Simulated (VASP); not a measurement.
# Fe2B (I4/mcm) in VASP: further runs

The runs below take Fe2B through single point, with PBEsol.

All numbers are computed with VASP 6.6.1; they aren't measurements. Logs are shortened: lines on timing, memory, paths and dates and some standing lists are left out, and cuts for length are marked.

## 1. The cell of the first run

Symmetry: I4/mcm, No. 140, tetragonal system. Conventional cell: a = 4.982 Å, b = 4.982 Å, c = 4.156 Å, α = 90.00°, β = 90.00°, γ = 90.00°. Fe (site symmetry m2m) has 4 B at 2.13 Å and 11 Fe at 2.33 to 2.65 Å within 2.8 Å. B (site symmetry 422) has 2 B at 2.08 Å and 8 Fe at 2.13 Å within 2.8 Å.

## 2. Single point, PBEsol, collinear spin, antiferromagnetic start

The input, INCAR:

```
ALGO = Normal
EDIFF = 1E-6
ENCUT = 600
GGA = PS
GGA_COMPAT = F
ISIF = 2
ISMEAR = 0
ISPIN = 2
LASPH = T
LCHARG = F
LMAXMIX = 4
LORBIT = 11
LREAL = F
LWAVE = F
MAGMOM = 1.67 -1.67 1.67 -1.67 0 0
NBANDS = 32
NELM = 200
PREC = Accurate
SIGMA = 0.1
```

The input, KPOINTS:

```
k-points
0
Gamma
  6 6 6
```

The input, POSCAR:

```
Fe2B
1.0
   -2.4912328641      2.4912328641      2.0780552246
    2.4912328641     -2.4912328641      2.0780552246
    2.4912310216      2.4912310216     -2.0780552246
Fe B
4 2
Direct
    0.1651754079      0.6651754079      0.8303508159
    0.3348244280      0.1651755720      0.5000000000
    0.8348245921      0.3348245921      0.1696491841
    0.6651755720      0.8348244280      0.5000000000
    0.7500000000      0.7500000000      0.0000000000
    0.2500000000      0.2500000000      0.0000000000
```

Potentials or basis: VASP PAW PBE potentials, release 64 (Fe, B).

Command:

```
> cat potpaw_PBE.64/Fe/POTCAR potpaw_PBE.64/B/POTCAR > POTCAR
> mpirun -np 1 vasp_std > vasp.out
```

OUTCAR:

```text
EDIFF = 1E-6
   ENCUT = 600
   GGA = PS
   ISIF = 2
   ISMEAR = 0
   ISPIN = 2
   LASPH = T
   LORBIT = 11
   LREAL = F
   NELM = 200
   PREC = Accurate

 ion  position               nearest neighbor table
   1  0.165  0.665  0.830-   5 2.13   6 2.13   5 2.13   6 2.13   3 2.33   3 2.40   3 2.40   4 2.63
                             2 2.63   2 2.63   4 2.63   4 2.65   2 2.65   2 2.65   4 2.65
   2  0.335  0.165  0.500-   5 2.13   6 2.13   6 2.13   5 2.13   4 2.33   4 2.40   4 2.40   3 2.63
                             1 2.63   3 2.63   1 2.63   3 2.65   1 2.65   3 2.65   1 2.65
   3  0.835  0.335  0.170-   5 2.13   6 2.13   5 2.13   6 2.13   1 2.33   1 2.40   1 2.40   4 2.63
                             2 2.63   2 2.63   4 2.63   2 2.65   4 2.65   2 2.65   4 2.65
   4  0.665  0.835  0.500-   6 2.13   5 2.13   5 2.13   6 2.13   2 2.33   2 2.40   2 2.40   1 2.63
                             3 2.63   3 2.63   1 2.63   3 2.65   1 2.65   3 2.65   1 2.65
   5  0.750  0.750  0.000-   6 2.08   6 2.08   2 2.13   4 2.13   2 2.13   4 2.13   3 2.13   1 2.13
                             1 2.13   3 2.13
   6  0.250  0.250  0.000-   5 2.08   5 2.08   4 2.13   2 2.13   4 2.13   2 2.13   1 2.13   3 2.13
                             3 2.13   1 2.13

  LATTYP: Found a body centered tetragonal cell.
 ALAT       =     4.9824638857
 C/A-ratio  =     0.8341476315

  Lattice vectors:

 A1 = (  -2.4912328641,   2.4912328641,   2.0780552246)
 A2 = (   2.4912328641,  -2.4912328641,   2.0780552246)
 A3 = (   2.4912310216,   2.4912310216,  -2.0780552246)

Analysis of symmetry for initial positions (statically):
=====================================================================
 Subroutine PRICEL returns:
 Original cell was already a primitive cell.

 Routine SETGRP: Setting up the symmetry group for a
 body centered tetragonal supercell.

 Subroutine GETGRP returns: Found 16 space group operations
 (whereof  8 operations were pure point group operations)
 out of a pool of 16 trial point group operations.

The static configuration has the point symmetry C_4h.
 The point group associated with its full space group is D_4h.

Analysis of symmetry for dynamics (positions and initial velocities):
=====================================================================
 Subroutine PRICEL returns:
 Original cell was already a primitive cell.

 Routine SETGRP: Setting up the symmetry group for a
 body centered tetragonal supercell.

 Subroutine GETGRP returns: Found 16 space group operations
 (whereof  8 operations were pure point group operations)
 out of a pool of 16 trial point group operations.

The dynamic configuration has the point symmetry C_4h.
 The point group associated with its full space group is D_4h.

Analysis of structural, dynamic, and magnetic symmetry:
=====================================================================
 Subroutine PRICEL returns:
 Original cell was already a primitive cell.

 Routine SETGRP: Setting up the symmetry group for a
 body centered tetragonal supercell.

 Subroutine GETGRP returns: Found 16 space group operations
 (whereof  8 operations were pure point group operations)
 out of a pool of 16 trial point group operations.

The overall configuration has the point symmetry C_4h.
 The point group associated with its full space group is D_4h.

 Subroutine INISYM returns: Found 16 space group operations
 (whereof  8 operations are pure point group operations),
 and found     1 'primitive' translations

----------------------------------------------------------------------------------------

                                     Primitive cell

  volume of cell :      51.5876

  direct lattice vectors                    reciprocal lattice vectors
    -2.491232864  2.491232864  2.078055225     0.000000074  0.200703913  0.240609582
     2.491232864 -2.491232864  2.078055225     0.200703913  0.000000074  0.240609582
     2.491231022  2.491231022 -2.078055225     0.200703988  0.200703988  0.000000000

  length of vectors
     4.090329557  4.090329557  4.090327312     0.313328952  0.313328952  0.283838301

  position of ions in fractional coordinates (direct lattice)
     0.165175408  0.665175408  0.830350816
     0.334824428  0.165175572  0.500000000
     0.834824592  0.334824592  0.169649184
     0.665175572  0.834824428  0.500000000
     0.750000000  0.750000000  0.000000000
     0.250000000  0.250000000  0.000000000

  ion indices of the primitive-cell ions
   primitive index   ion index
                 1           1
                 2           2
                 3           3
                 4           4
                 5           5
                 6           6

----------------------------------------------------------------------------------------

 KPOINTS: k-points

Automatic generation of k-mesh.
 Grid dimensions read from file:
 generate k-points for:    6    6    6

 Generating k-lattice:

  Cartesian coordinates                     Fractional coordinates (reciprocal lattice)
     0.000000012  0.033450652  0.040101597     0.166666667  0.000000000  0.000000000
     0.033450652  0.000000012  0.040101597     0.000000000  0.166666667  0.000000000
     0.033450665  0.033450665  0.000000000     0.000000000  0.000000000  0.166666667

  Length of vectors
     0.052221492  0.052221492  0.047306384

  Shift w.r.t. Gamma in fractional coordinates (k-lattice)
     0.000000000  0.000000000  0.000000000

 Subroutine IBZKPT returns following result:
 ===========================================

 Found     30 irreducible k-points:

 Following reciprocal coordinates:
            Coordinates               Weight
  0.000000  0.000000  0.000000      1.000000
  0.166667  0.000000 -0.000000      8.000000
  0.333333 -0.000000  0.000000      8.000000
  0.500000 -0.000000  0.000000      4.000000
  0.166667  0.166667 -0.000000      8.000000
  0.333333  0.166667  0.000000     16.000000
[... 16 lines left out ...]
 -0.333333 -0.333333  0.166667      8.000000
 -0.166667 -0.333333  0.166667      8.000000
 [... further k-points ...]
   k-points           NKPTS =     30   k-points in BZ     NKDIM =     30   number of bands    NBANDS=     32
   number of dos      NEDOS =    301   number of ions     NIONS =      6
   total plane-waves  NPLWV =  46656
   dimension x,y,z NGX =    36 NGY =   36 NGZ =   36
   dimension x,y,z NGXF=    72 NGYF=   72 NGZF=   72
   ions per type =               4   2
   NGX,Y,Z   is equivalent  to a cutoff of  14.63, 14.63, 14.63 a.u.
   NGXF,Y,Z  is equivalent  to a cutoff of  29.26, 29.26, 29.26 a.u.
 SYSTEM =  unknown system
   PREC   = accura    normal or accurate (medium, high low for compatibility)
   ISTART =      0    job   : 0-new  1-cont  2-samecut
   ICHARG =      2    charge: 1-file 2-atom 10-const
   ISPIN  =      2    spin polarized calculation?
   LNONCOLLINEAR =      F non collinear calculations
   LSORBIT =      F    spin-orbit coupling
   LASPH  =      T    aspherical Exc in radial PAW
   ENCUT  =  600.0 eV  44.10 Ry    6.64 a.u.   8.17  8.17  8.17*2*pi/ulx,y,z
   NELM   =    200;   NELMIN=  2; NELMDL= -5     # of ELM steps
   EDIFF  = 0.1E-05   stopping-criterion for ELM
   LREAL  =      F    real-space projection
   EDIFFG = 0.1E-04   stopping-criterion for IOM
   NSW    =      0    number of steps for IOM
   IBRION =     -1    ionic relax: 0-MD 1-quasi-New 2-CG
   NFREE  =      0    steps in history (QN), initial steepest desc. (CG)
   ISIF   =      2    stress and relaxation
   ISYM   =      2    0-nonsym 1-usesym 2-fastsym
   POTIM  = 0.5000    time-step for ionic-motion
   TEBEG  =    0.0;   TEEND  =   0.0 temperature during run
   PSTRESS=    0.0 pullay stress
   NELECT =      38.0000    total number of electrons
   NUPDOWN=      -1.0000    fix difference up-down
   EMIN   =  10.00;   EMAX   =-10.00  energy-range for DOS
   EFERMI =   0.00;   METHOD = LEGACY
   ISMEAR =     0;   SIGMA  =   0.10  broadening in eV -4-tet -1-fermi 0-gaus
   EFERMI_NEDOS =   21; number of points for ismear=-14 and -15
   IALGO  =     38    algorithm
   IMIX   =      4    mixing-type and parameters
     AMIX     =   0.40;   BMIX     =  1.00
     AMIX_MAG =   1.60;   BMIX_MAG =  1.00
  volume/ion in A,a.u.               =       8.60        58.02
  Fermi-wavevector in a.u.,A,eV,Ry     =   1.478499  2.793957 29.741763  2.185958
  Thomas-Fermi vector in A             =   2.592772
   LORBIT       =     11    0 simple, 1 ext, 2 COOP (PROOUT), +10 PAW based schemes
   GGA     = PS    functional components
   LHFCALC =     F    Hartree Fock is set to
   AEXX    =    0.0000 exact exchange contribution
   IVDW    =     0    specifies the selected vdW correction
   LEPSILON=     F    determine dielectric tensor
   LRPA    =     F    only Hartree local field effects (RPA)
 spin polarized calculation
 Gauss-broadening in eV      SIGMA  =   0.10
  energy-cutoff  :      600.00
  volume of cell :       51.59
 maximum number of plane-waves:      1742
 NGX is ok and might be reduce to    36
   NGX = 17   NGY = 17   NGZ = 17

 number of electron      37.9999994 magnetization       0.0000001

 number of electron      37.9999992 magnetization      -0.0000001

 Free energy of the ion-electron system (eV)
  ---------------------------------------------------
  ext. energy  EPLUGINS =         0.00000000
  ---------------------------------------------------
  free energy    TOTEN  =       -51.46933617 eV

  energy without entropy =      -51.41416970  energy(sigma->0) =      -51.44175294

 E-fermi :   7.5535     XC(G=0): -13.8254

 val. band max:        7.5465360386   @ k =   0.5000   0.5000   0.5000
 cond. band min:       7.5591172020   @ k =  -0.1667  -0.3333   0.1667
 fundamental gap:      0.0125811634
 Fermi energy:         7.5535125344

 spin component 1

 k-point     1 :       0.0000    0.0000    0.0000
  band No.  band energies     occupation
      1      -4.9264      1.00000
      2       1.0875      1.00000
      3       2.4566      1.00000
      4       2.7499      1.00000
      5       3.0179      1.00000
      6       3.0823      1.00000
[... 23 lines left out ...]
     30      16.9013      0.00000
     31      17.0924      0.00000
[... 751 lines left out ...]
      1      -2.9982      1.00000
      2      -1.3595      1.00000
      3       1.7170      1.00000
      4       1.9539      1.00000
      5       2.9090      1.00000
      6       3.8348      1.00000
[... 23 lines left out ...]
     30      15.0955      0.00000
     31      17.2447      0.00000

 [... further k-points ...]

 spin component 2

 k-point     1 :       0.0000    0.0000    0.0000
  band No.  band energies     occupation
      1      -4.9264      1.00000
      2       1.0875      1.00000
      3       2.4566      1.00000
      4       2.7499      1.00000
      5       3.0179      1.00000
      6       3.0823      1.00000
[... 23 lines left out ...]
     30      16.9013      0.00000
     31      17.0924      0.00000
[... 751 lines left out ...]
      1      -2.9982      1.00000
      2      -1.3595      1.00000
      3       1.7170      1.00000
      4       1.9539      1.00000
      5       2.9090      1.00000
      6       3.8348      1.00000
[... 23 lines left out ...]
     30      15.0955      0.00000
     31      17.2447      0.00000

 [... further k-points ...]

 [bands above 31 left out]

------------------------ aborting loop because EDIFF is reached ----------------------------------------

  FORCE on cell =-STRESS in cart. coord.  units (eV):
  Direction    XX          YY          ZZ          XY          YZ          ZX
  --------------------------------------------------------------------------------------
  -------------------------------------------------------------------------------------
  Total       -2.3371892     -2.3371892     -1.8487940      0.0000017     -0.0000000      0.0000000
  in kB      -72.5870329    -72.5870329    -57.4187468      0.0000537     -0.0000000      0.0000000
  external PRESSURE =     -67.5309375 kB  Pullay stress =       0.0000000 kB

 VOLUME and BASIS-vectors are now :
 -----------------------------------------------------------------------------
  energy-cutoff  :      600.00
  volume of cell :       51.59
      direct lattice vectors                 reciprocal lattice vectors
    -2.491232864  2.491232864  2.078055225     0.000000074  0.200703913  0.240609582
     2.491232864 -2.491232864  2.078055225     0.200703913  0.000000074  0.240609582
     2.491231022  2.491231022 -2.078055225     0.200703988  0.200703988  0.000000000

 POSITION                                       TOTAL-FORCE (eV/Angst)
 -----------------------------------------------------------------------------------
      3.31421      0.82298     -0.00000        -0.126763     -0.126763      0.000000
      0.82298      1.66825      0.00000        -0.126763      0.126763     -0.000000
     -0.82298      1.66825      2.07806         0.126763      0.126763     -0.000000
      1.66825      0.82298      2.07806         0.126763     -0.126763     -0.000000
      0.00000      0.00000      3.11708         0.000000     -0.000000     -0.000000
      0.00000      0.00000      1.03903         0.000000     -0.000000     -0.000000
 -----------------------------------------------------------------------------------
    total drift:                                0.000000      0.000000     -0.000000

  FREE ENERGIE OF THE ION-ELECTRON SYSTEM (eV)
  ---------------------------------------------------
  free  energy   TOTEN  =       -51.4693361684 eV

  energy  without entropy=      -51.4141697035  energy(sigma->0) =      -51.44175294

 total charge

# of ion       s       p       d       tot
------------------------------------------
    1        0.497   0.704   6.422   7.623
    2        0.497   0.704   6.422   7.623
    3        0.497   0.704   6.422   7.623
    4        0.497   0.704   6.422   7.623
    5        0.683   1.171   0.000   1.854
    6        0.683   1.171   0.000   1.854
--------------------------------------------------
tot          3.354   5.159  25.687  34.199

 magnetization (x)

# of ion       s       p       d       tot
------------------------------------------
    1        0.003   0.011   0.874   0.888
    2       -0.003  -0.011  -0.874  -0.888
    3        0.003   0.011   0.874   0.888
    4       -0.003  -0.011  -0.874  -0.888
    5        0.000   0.000   0.000   0.000
    6        0.000   0.000   0.000   0.000
--------------------------------------------------
tot          0.000   0.000   0.000   0.000
```

Wall time 4.9 min (1 thread of Oxide Virtual Turin-like, shared host); peak memory 0.26 GiB.

Results:

- Free energy: -51.4693 eV
- Pressure: -6.8 GPa
- Largest force: 0.179 eV/Å
- Band gap on the k mesh: zero (filled and empty bands overlap)
- Net moment: 0.00 μB per cell
- Site moments: Fe +0.89, -0.89 (each value once); B +0.00 μB
- Valence electrons inside the program's atomic spheres: Fe 7.62; B 1.85

Forces in eV/Å, atoms in the order of the input:
```
Fe  -0.127 -0.127  0.000
Fe  -0.127  0.127  0.000
Fe   0.127  0.127  0.000
Fe   0.127 -0.127  0.000
B    0.000  0.000  0.000
B    0.000  0.000  0.000
```

Stress tensor (GPa, compression positive):
```
-7.26  0.00  0.00
 0.00 -7.26  0.00
 0.00  0.00 -5.74
```

Levels at points of the mesh, in eV from the Fermi level:
Spin up:
| k point | band 15 | band 16 | band 17 | band 18 | band 19 | band 20 | band 21 | band 22 | band 23 | band 24 |
| --- | --- | --- | --- | --- | --- | --- | --- | --- | --- | --- |
| (0.00, 0.00, 0.00) | -1.22 | -0.95 | -0.87 | -0.48 | -0.17 | 0.12 | 0.38 | 1.56 | 2.24 | 2.50 |
| (0.50, 0.00, 0.00) | -1.07 | -0.95 | -0.32 | -0.30 | -0.12 | 0.13 | 0.20 | 0.39 | 0.74 | 0.90 |
| (0.50, 0.50, 0.00) | -1.31 | -1.18 | -1.01 | -0.61 | 0.33 | 0.34 | 0.76 | 0.85 | 1.31 | 2.22 |
| (0.50, 0.50, 0.50) | -1.67 | -1.32 | -1.18 | -0.69 | -0.15 | -0.01 | 0.49 | 0.60 | 0.65 | 0.89 |
Spin down:
```
           k point  band 15  band 16  band 17  band 18  band 19  band 20  band 21  band 22  band 23  band 24
(0.00, 0.00, 0.00)    -1.22    -0.95    -0.87    -0.48    -0.17     0.12     0.38     1.56     2.24     2.50
(0.50, 0.00, 0.00)    -1.07    -0.95    -0.32    -0.30    -0.12     0.13     0.20     0.39     0.74     0.90
(0.50, 0.50, 0.00)    -1.33    -0.80    -0.72    -0.71    -0.27     0.26     0.31     0.43     1.89     1.98
(0.50, 0.50, 0.50)    -1.67    -1.32    -1.18    -0.69    -0.15    -0.01     0.49     0.60     0.65     0.89
```

Caveat: the cell stands under tension; the antiferromagnetic order is the one typed at the start, and another may lie lower; the PAW data sets were made with another functional, which shifts forces and pressure a little.

[end of part 1 of 2]
